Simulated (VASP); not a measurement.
# KAlH4: NMR shieldings

Wanted: the shieldings and field gradients at the nuclei of KAlH4. The cell has space group Pnma. The start is a cell from a database of measured crystal structures.

Program: VASP 6.6.1. Level of theory: LDA; plane waves and PAW (K_sv, Al, H), in the first sound run; inputs show where later runs differ. Results are calculated unless marked as measured.

## Step 1: The starting structure

The structure is orthorhombic, space group Pnma (No. 62). The conventional cell has a = 8.823 Å, b = 5.859 Å, c = 7.387 Å, α = 90.00°, β = 90.00°, γ = 90.00°. Nearest to K lie 6 H at 2.62 to 3.05 Å. Nearest to Al lie 4 H at 1.62 to 1.63 Å. H has 1 Al at 1.62 Å and 3 H at 2.57 to 2.69 Å and 1 K at 2.72 Å nearest. Nearest to H lie 1 Al at 1.63 Å and 5 H at 2.57 to 3.09 Å and 2 K at 2.62 to 3.05 Å. Nearest to H lie 1 Al at 1.62 Å and 3 H at 2.69 to 2.72 Å and 1 K at 2.83 Å. Farther neighbours are not listed.

## Step 2: Ground state

A ground-state run shows first whether the cell has a gap, which the next steps need; its size sets how fine their mesh has to be.

Input file INCAR:

```
SYSTEM = KAlH4
PREC = Accurate
ENCUT = 400
EDIFF = 1E-07
NELM = 100
ISMEAR = 0
SIGMA = 0.01
LREAL = Auto
ALGO = Fast
GGA = CA
NBANDS = 56
LORBIT = 11
LWAVE = .FALSE.
LCHARG = .FALSE.
KPAR = 2
NCORE = 4
```

Input file POSCAR:

```
KAlH4
1.0
    8.8230000000      0.0000000000      0.0000000000
    0.0000000000      5.8590000000      0.0000000000
    0.0000000000      0.0000000000      7.3870000000
K Al H
4 4 16
Direct
    0.8280000000      0.7500000000      0.8350000000
    0.1720000000      0.2500000000      0.1650000000
    0.6720000000      0.2500000000      0.3350000000
    0.3280000000      0.7500000000      0.6650000000
    0.5710000000      0.2500000000      0.8230000000
    0.4290000000      0.7500000000      0.1770000000
    0.9290000000      0.7500000000      0.3230000000
    0.0710000000      0.2500000000      0.6770000000
    0.5870000000      0.7500000000      0.0640000000
    0.4130000000      0.2500000000      0.9360000000
    0.9130000000      0.2500000000      0.5640000000
    0.0870000000      0.7500000000      0.4360000000
    0.9400000000      0.9740000000      0.1930000000
    0.0600000000      0.4740000000      0.8070000000
    0.5600000000      0.0260000000      0.6930000000
    0.4400000000      0.5260000000      0.3070000000
    0.0600000000      0.0260000000      0.8070000000
    0.9400000000      0.5260000000      0.1930000000
    0.4400000000      0.9740000000      0.3070000000
    0.5600000000      0.4740000000      0.6930000000
    0.2170000000      0.2500000000      0.5440000000
    0.7830000000      0.7500000000      0.4560000000
    0.2830000000      0.7500000000      0.0440000000
    0.7170000000      0.2500000000      0.9560000000
```

Input file KPOINTS:

```
Automatic mesh
0
Gamma
2 3 3
0 0 0
```

PAW data sets: K_sv, Al and H (PBE family, release 64).

On the command line:

```
$ mpirun -np 8 vasp_std
```

The program printed:

```text
[banner, memory and clock lines left out]
running    8 mpi-ranks, on    1 nodes
 distrk:  each k-point on    4 cores,    2 groups
 distr:  one band on    4 cores,    1 groups

 POSCAR found type information on POSCAR K AlH
 POSCAR found :  3 types and      24 ions
|                                                                             |
|               ----> ADVICE to this user running VASP <----                  |
|                                                                             |
|     You enforced a specific xc type in the INCAR file but a different       |
|     [... a line on the potential file left out ...]
|     I HOPE YOU KNOW WHAT YOU ARE DOING!                                     |
|                                                                             |

 LDA part: xc-table for (Slater(with rela. corr.)+CA(PZ))
 , standard interpolation
 POSCAR, INCAR and KPOINTS ok, starting setup
 FFT: planning ... GRIDC
 FFT: planning ... GRID_SOFT
 FFT: planning ... GRID
 WAVECAR not read
 entering main loop
       N       E                     dE             d eps       ncg     rms          rms(c)
DAV:   1     0.243974866433E+03    0.24397E+03   -0.22001E+04   896   0.775E+02
DAV:   2    -0.594862317314E+02   -0.30346E+03   -0.29394E+03  1072   0.220E+02
DAV:   3    -0.832595407994E+02   -0.23773E+02   -0.23684E+02  1304   0.483E+01
DAV:   4    -0.842193135399E+02   -0.95977E+00   -0.95673E+00  1400   0.880E+00
DAV:   5    -0.842615201234E+02   -0.42207E-01   -0.42203E-01  1256   0.152E+00    0.132E+01
RMM:   6    -0.798178048595E+02    0.44437E+01   -0.25186E+00  1134   0.351E+00    0.775E+00
RMM:   7    -0.782126634181E+02    0.16051E+01   -0.48043E+00  1374   0.458E+00    0.284E+00
RMM:   8    -0.782420008641E+02   -0.29337E-01   -0.24406E-01  1332   0.166E+00    0.622E-01
RMM:   9    -0.782350346632E+02    0.69662E-02   -0.11072E-01  1401   0.775E-01    0.258E-01
RMM:  10    -0.782381805172E+02   -0.31459E-02   -0.33882E-02  1491   0.453E-01    0.122E-01
RMM:  11    -0.782390417610E+02   -0.86124E-03   -0.67931E-03  1628   0.177E-01    0.207E-02
RMM:  12    -0.782393945604E+02   -0.35280E-03   -0.26767E-03  1728   0.102E-01    0.220E-02
RMM:  13    -0.782395490829E+02   -0.15452E-03   -0.11887E-03  1705   0.653E-02    0.147E-02
WARNING in EDDRMM: call to ZHEGV failed, returncode =   8  4     45
RMM:  14    -0.782396204975E+02   -0.71415E-04   -0.55165E-04  1692   0.444E-02    0.548E-03
RMM:  15    -0.782396582738E+02   -0.37776E-04   -0.27266E-04  1722   0.306E-02    0.468E-03
RMM:  16    -0.782396763532E+02   -0.18079E-04   -0.13745E-04  1707   0.216E-02    0.233E-03
WARNING in EDDRMM: call to ZHEGV failed, returncode =   8  4     33
RMM:  17    -0.782396858896E+02   -0.95365E-05   -0.71264E-05  1702   0.154E-02    0.116E-03
 num prob  num prob  num prob RMM:  18    -0.782396909744E+02   -0.50848E-05   -0.37685E-05  1635   0.109E-02    0.111E-03
 num prob  num prob  num prob WARNING in EDDRMM: call to ZHEGV failed, returncode =   8  4     53
 num prob RMM:  19    -0.782396936706E+02   -0.26962E-05   -0.20383E-05  1608   0.793E-03    0.548E-04
 num prob  num prob  num prob  num prob  num prob  num prob  num prob  num prob RMM:  20    -0.782396951538E+02   -0.14832E-05   -0.11245E-05  1527   0.579E-03    0.983E-05
 num prob  num prob  num prob  num prob  num prob  num prob  num prob  num prob  num prob  num prob  num prob  num prob  num prob  num prob  num prob  num prob  num prob  num prob RMM:  21    -0.782396959838E+02   -0.83003E-06   -0.62252E-06  1411   0.429E-03    0.206E-04
 num prob  num prob  num prob WARNING in EDDRMM: call to ZHEGV failed, returncode =   8  4     31
 num prob  num prob  num prob  num prob  num prob  num prob  num prob  num prob  num prob  num prob WARNING in EDDRMM: call to ZHEGV failed, returncode =   6  3     48
 num prob  num prob  num prob  num prob  num prob  num prob  num prob  num prob  num prob  num prob RMM:  22    -0.782396964556E+02   -0.47179E-06   -0.36033E-06  1283   0.329E-03    0.107E-04
 num prob  num prob  num prob  num prob  num prob  num prob  num prob  num prob  num prob  num prob  num prob  num prob  num prob  num prob  num prob  num prob  num prob  num prob  num prob  num prob  num prob  num prob  num prob  num prob  num prob  num prob  num prob  num prob  num prob  num prob  num prob  num prob RMM:  23    -0.782396967230E+02   -0.26741E-06   -0.20612E-06  1170   0.257E-03    0.618E-05
 num prob  num prob  num prob  num prob  num prob  num prob  num prob  num prob  num prob  num prob  num prob  num prob  num prob  num prob  num prob  num prob  num prob  num prob  num prob  num prob  num prob  num prob  num prob  num prob  num prob  num prob  num prob  num prob  num prob  num prob  num prob  num prob  num prob  num prob  num prob  num prob  num prob  num prob  num prob  num prob  num prob  num prob  num prob  num prob RMM:  24    -0.782396968746E+02   -0.15157E-06   -0.11904E-06  1008   0.206E-03    0.115E-04
 num prob  num prob  num prob  num prob  num prob  num prob  num prob  num prob  num prob  num prob  num prob  num prob  num prob  num prob  num prob  num prob  num prob  num prob  num prob  num prob  num prob  num prob  num prob  num prob  num prob  num prob  num prob  num prob  num prob  num prob RMM:  25    -0.782396969810E+02   -0.10643E-06   -0.88803E-07   982   0.175E-03    0.476E-04
 num prob  num prob  num prob  num prob  num prob  num prob  num prob  num prob  num prob  num prob  num prob  num prob  num prob  num prob  num prob  num prob  num prob  num prob  num prob  num prob  num prob  num prob  num prob  num prob  num prob  num prob  num prob  num prob  num prob  num prob  num prob  num prob  num prob  num prob  num prob  num prob  num prob RMM:  26    -0.782396970461E+02   -0.65118E-07   -0.48808E-07   921   0.140E-03
   1 F= -.78239697E+02 E0= -.78239697E+02  d E =-.393317E-13
```

It took 18 s on 8 MPI ranks of Intel Xeon 6975P-C (Granite Rapids), shared host; peak memory 1.5 GiB; 2.1 min of CPU time.

Lines that name or quote the potential files are left out of all logs, and their timing lines are given in words.

From OUTCAR (step 2):

```text
ion  position               nearest neighbor table
   1  0.828  0.750  0.835-
   2  0.172  0.250  0.165-
   3  0.672  0.250  0.335-
   4  0.328  0.750  0.665-
   5  0.571  0.250  0.823-  24 1.62  10 1.62  20 1.63  15 1.63
   6  0.429  0.750  0.177-  23 1.62   9 1.62  19 1.63  16 1.63
   7  0.929  0.750  0.323-  22 1.62  12 1.62  18 1.63  13 1.63
   8  0.071  0.250  0.677-  21 1.62  11 1.62  17 1.63  14 1.63
   9  0.587  0.750  0.064-   6 1.62
  10  0.413  0.250  0.936-   5 1.62
  11  0.913  0.250  0.564-   8 1.62
  12  0.087  0.750  0.436-   7 1.62
  13  0.940  0.974  0.193-   7 1.63
  14  0.060  0.474  0.807-   8 1.63
  15  0.560  0.026  0.693-   5 1.63
  16  0.440  0.526  0.307-   6 1.63
  17  0.060  0.026  0.807-   8 1.63
  18  0.940  0.526  0.193-   7 1.63
  19  0.440  0.974  0.307-   6 1.63
  20  0.560  0.474  0.693-   5 1.63
  21  0.217  0.250  0.544-   8 1.62
  22  0.783  0.750  0.456-   7 1.62
  23  0.283  0.750  0.044-   6 1.62
  24  0.717  0.250  0.956-   5 1.62

  LATTYP: Found a simple orthorhombic cell.
 ALAT       =     5.8590000000
 B/A-ratio  =     1.2607953576
 C/A-ratio  =     1.5058883769

 Subroutine GETGRP returns: Found  8 space group operations
 (whereof  2 operations were pure point group operations)

The static configuration has the point symmetry S_2 .
 The point group associated with its full space group is D_2h.

 Found      8 irreducible k-points:

   k-points           NKPTS =      8   k-points in BZ     NKDIM =      8   number of bands    NBANDS=     56

   dimension x,y,z NGX =    60 NGY =   40 NGZ =   48
   dimension x,y,z NGXF=   120 NGYF=   80 NGZF=   96

   ENCUT  =  400.0 eV  29.40 Ry    5.42 a.u.  14.39  9.55 12.05*2*pi/ulx,y,z

   NELECT =      64.0000    total number of electrons

 k-points in reciprocal lattice and weights: Automatic mesh
   0.00000000  0.00000000  0.00000000       0.056
   0.50000000  0.00000000  0.00000000       0.056
   0.00000000  0.33333333  0.00000000       0.111
   0.50000000  0.33333333  0.00000000       0.111
   0.00000000  0.00000000  0.33333333       0.111
   0.50000000  0.00000000  0.33333333       0.111
   0.00000000  0.33333333  0.33333333       0.222
   0.50000000  0.33333333  0.33333333       0.222

 average (electrostatic) potential at core
       1 -37.3221       2 -37.3221       3 -37.3221       4 -37.3221       5 -78.8206
       6 -78.8206       7 -78.8206       8 -78.8206       9 -34.7444      10 -34.7444
      11 -34.7444      12 -34.7444      13 -34.9175      14 -34.9175      15 -34.9175
      16 -34.9175      17 -34.9175      18 -34.9175      19 -34.9175      20 -34.9175
      21 -35.0033      22 -35.0033      23 -35.0033      24 -35.0033

 E-fermi :  -2.2033

 k-point     1 :       0.0000    0.0000    0.0000
  band No.  band energies     occupation
    ...
     28      -2.7151      2.00000
     29      -2.6736      2.00000
     30      -2.6351      2.00000
     31      -2.6304      2.00000
     32      -2.4940      2.00000
     33       2.4184      0.00000
     34       2.8165      0.00000
     35       2.9468      0.00000
     36       3.0333      0.00000
     37       3.0791      0.00000
    ...

 k-point     2 :       0.5000    0.0000    0.0000
  band No.  band energies     occupation
    ...
     28      -2.8560      2.00000
     29      -2.6745      2.00000
     30      -2.6745      2.00000
     31      -2.5951      2.00000
     32      -2.5951      2.00000
     33       2.5785      0.00000
     34       2.5785      0.00000
     35       2.7647      0.00000
     36       2.7647      0.00000
     37       3.0170      0.00000
    ...

 k-point     3 :       0.0000    0.3333    0.0000
  band No.  band energies     occupation
    ...
     28      -2.8797      2.00000
     29      -2.8274      2.00000
     30      -2.7038      2.00000
     31      -2.6297      2.00000
     32      -2.4374      2.00000
     33       2.7500      0.00000
     34       3.0060      0.00000
     35       3.1062      0.00000
     36       3.1705      0.00000
     37       3.4882      0.00000
    ...

  Total       -3.6827044     -3.6231572     -3.5974539      0.0000000     -0.0000000      0.0000000
  in kB      -15.4514617    -15.2016205    -15.0937775      0.0000000     -0.0000000      0.0000000
  external PRESSURE =     -15.2489532 kB  Pullay stress =       0.0000000 kB

  energy-cutoff  :      400.00
  volume of cell :      381.86
      direct lattice vectors                 reciprocal lattice vectors
     8.823000000  0.000000000  0.000000000     0.113340134  0.000000000  0.000000000
     0.000000000  5.859000000  0.000000000     0.000000000  0.170677590  0.000000000
     0.000000000  0.000000000  7.387000000     0.000000000  0.000000000  0.135372952

 POSITION                                       TOTAL-FORCE (eV/Angst)
 -----------------------------------------------------------------------------------
      7.30544      4.39425      6.16815        -0.095451     -0.000000      0.001333
      1.51756      1.46475      1.21885         0.095451     -0.000000     -0.001333
      5.92906      1.46475      2.47465         0.095451     -0.000000      0.001333
      2.89394      4.39425      4.91235        -0.095451     -0.000000     -0.001333
      5.03793      1.46475      6.07950        -0.457437     -0.000000      0.026519
      3.78507      4.39425      1.30750         0.457437     -0.000000     -0.026519
      8.19657      4.39425      2.38600         0.457437     -0.000000      0.026519
      0.62643      1.46475      5.00100        -0.457437     -0.000000     -0.026519
      5.17910      4.39425      0.47277         0.210133     -0.000000     -0.238332
      3.64390      1.46475      6.91423        -0.210133     -0.000000      0.238332
      8.05540      1.46475      4.16627        -0.210133     -0.000000     -0.238332
      0.76760      4.39425      3.22073         0.210133     -0.000000      0.238332
      8.29362      5.70667      1.42569        -0.268041      0.152216     -0.130512
      0.52938      2.77717      5.96131         0.268041      0.152216      0.130512
      4.94088      0.15233      5.11919         0.268041     -0.152216     -0.130512
      3.88212      3.08183      2.26781        -0.268041     -0.152216      0.130512
      0.52938      0.15233      5.96131         0.268041     -0.152216      0.130512
      8.29362      3.08183      1.42569        -0.268041     -0.152216     -0.130512
      3.88212      5.70667      2.26781        -0.268041      0.152216      0.130512
      4.94088      2.77717      5.11919         0.268041      0.152216     -0.130512
      1.91459      1.46475      4.01853         0.191771     -0.000000     -0.038927
      6.90841      4.39425      3.36847        -0.191771     -0.000000      0.038927
      2.49691      4.39425      0.32503        -0.191771     -0.000000     -0.038927
      6.32609      1.46475      7.06197         0.191771     -0.000000      0.038927
 -----------------------------------------------------------------------------------
    total drift:                                0.000000     -0.000000     -0.000000

  FREE ENERGIE OF THE ION-ELECTRON SYSTEM (eV)
  ---------------------------------------------------
  free  energy   TOTEN  =       -78.2396970461 eV

  energy  without entropy=      -78.2396970461  energy(sigma->0) =      -78.23969705

 total charge
# of ion       s       p       d       tot
------------------------------------------
    1        1.950   5.511   0.022   7.483
    2        1.950   5.511   0.022   7.483
    3        1.950   5.511   0.022   7.483
    4        1.950   5.511   0.022   7.483
    5        0.397   0.453   0.000   0.851
    6        0.397   0.453   0.000   0.851
    7        0.397   0.453   0.000   0.851
    8        0.397   0.453   0.000   0.851
    9        0.539   0.005   0.000   0.544
   10        0.539   0.005   0.000   0.544
   11        0.539   0.005   0.000   0.544
   12        0.539   0.005   0.000   0.544
   13        0.542   0.005   0.000   0.547
   14        0.542   0.005   0.000   0.547
   15        0.542   0.005   0.000   0.547
   16        0.542   0.005   0.000   0.547
   17        0.542   0.005   0.000   0.547
   18        0.542   0.005   0.000   0.547
   19        0.542   0.005   0.000   0.547
   20        0.542   0.005   0.000   0.547
   21        0.536   0.005   0.000   0.541
   22        0.536   0.005   0.000   0.541
   23        0.536   0.005   0.000   0.541
   24        0.536   0.005   0.000   0.541
--------------------------------------------------
tot         18.027  23.936   0.087  42.051

[... 3 further parts left out ...]
```

The gap is read on the k-mesh alone, so it is an upper bound where the band edges lie off the mesh. The PAW data sets were made with PBE, though LDA sets exist; this is a small mismatch.

A gap read on the k-mesh alone can miss the band edges.

Numbers from this step:

```yaml
free_energy_toten: -78.2397 eV
fermi_energy: -2.203 eV
pressure: -1.525 GPa
gap_on_the_k_mesh: 4.671 eV
least_direct_gap_on_the_k_mesh: 4.912 eV
```

The cell has a gap of 4.67 eV on this mesh. Forces of up to 0.46 eV/Å remain in these settings, with PBE data sets under LDA.

(Part 1 of 3 ends here.)

[Lines on the potential files, build, host, timing and source positions are cut from VASP's logs without a mark.]

[Logs are printed without paths, hosts, clocks, repeated set-up lines and the standing remarks that a program may print on its own settings, such as how far it seeks lower states.]

[Hosts, paths, dates, database ids (printed as entryN), source tags and the programs' standing remarks are cut or masked in the printed files.]
